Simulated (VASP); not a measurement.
# Mg3Mn under changes of volume

One of the cells (20.505 Å³/atom); the others are scaled copies at fixed shape and fractional positions:

```
Mn Mg
1.0
     3.11564    0.00000    0.00000
     0.00000    4.93292    0.00000
     0.00000    0.00000    5.33656
Mn Mg
1 3
Direct
  0.00000 0.00000 0.16772
  0.00000 0.50000 0.84228
  0.50000 0.50000 0.32385
  0.50000 0.00000 0.66615
```

The cell comes from a database or a generator and needn't be the stable form of this composition.

| Property | Result |
| --- | --- |
| Program | VASP 6.6.1 |
| Functional | PBE |
| Potentials or basis | VASP PAW PBE potentials, release 64 (Mn_pv, Mg) |
| Cutoff | 520 eV |
| k mesh | 9 × 6 × 5 |
| Occupations | fermi-dirac, width 0.05 eV |
| Spin | collinear spin, ferromagnetic start |
| Starting moments | [4.0, 0.0, 0.0, 0.0] μB |

```csv
volume (Å³/atom),energy over the lowest point (meV/atom),pressure (GPa),moment (μB per cell),largest force (eV/Å)
18.896,8.49,2.8,3.60,0.049
19.299,2.93,1.7,3.64,0.049
19.701,0.00,0.7,3.69,0.051
20.505,0.96,-1.0,3.77,0.056
20.907,?,?,?,?
21.309,9.59,-2.4,3.85,0.059
```

Question: What does the run at 20.907 Å³/atom give?

Answer: Energy over the lowest point 4.40 meV/atom; pressure -1.8 GPa; moment 3.81 μB per cell; largest force 0.058 eV/Å.

Worked out: A Birch-Murnaghan fit of order 3 (a polynomial in V^(-2/3)) to the other rows has its minimum at 20.01 Å³/atom with B0 = V·E''(V) = 43 GPa and B' = 4.2 at fixed shape and positions, which overstates the stiffness. It gives 4.41 meV/atom at 20.907 Å³/atom, against the run's 4.40, and -dE/dV = -1.7 GPa, against -1.8. A straight line through the other rows of the moment, of slope 0.104 μB per Å³/atom, gives 3.81 μB, against the run's 3.81.

Energies are extrapolated to zero smearing.

Time and hardware: 6 timed runs behind this (PBE equation of state; inputs of 4 atoms) took 95 s to 2 min of wall time each (median 1.9 min), on one MPI rank of AMD EPYC 9R45 (Zen 5). Launch command: `mpirun -np 1 vasp_std > vasp.out`. The hosts were shared with other jobs.
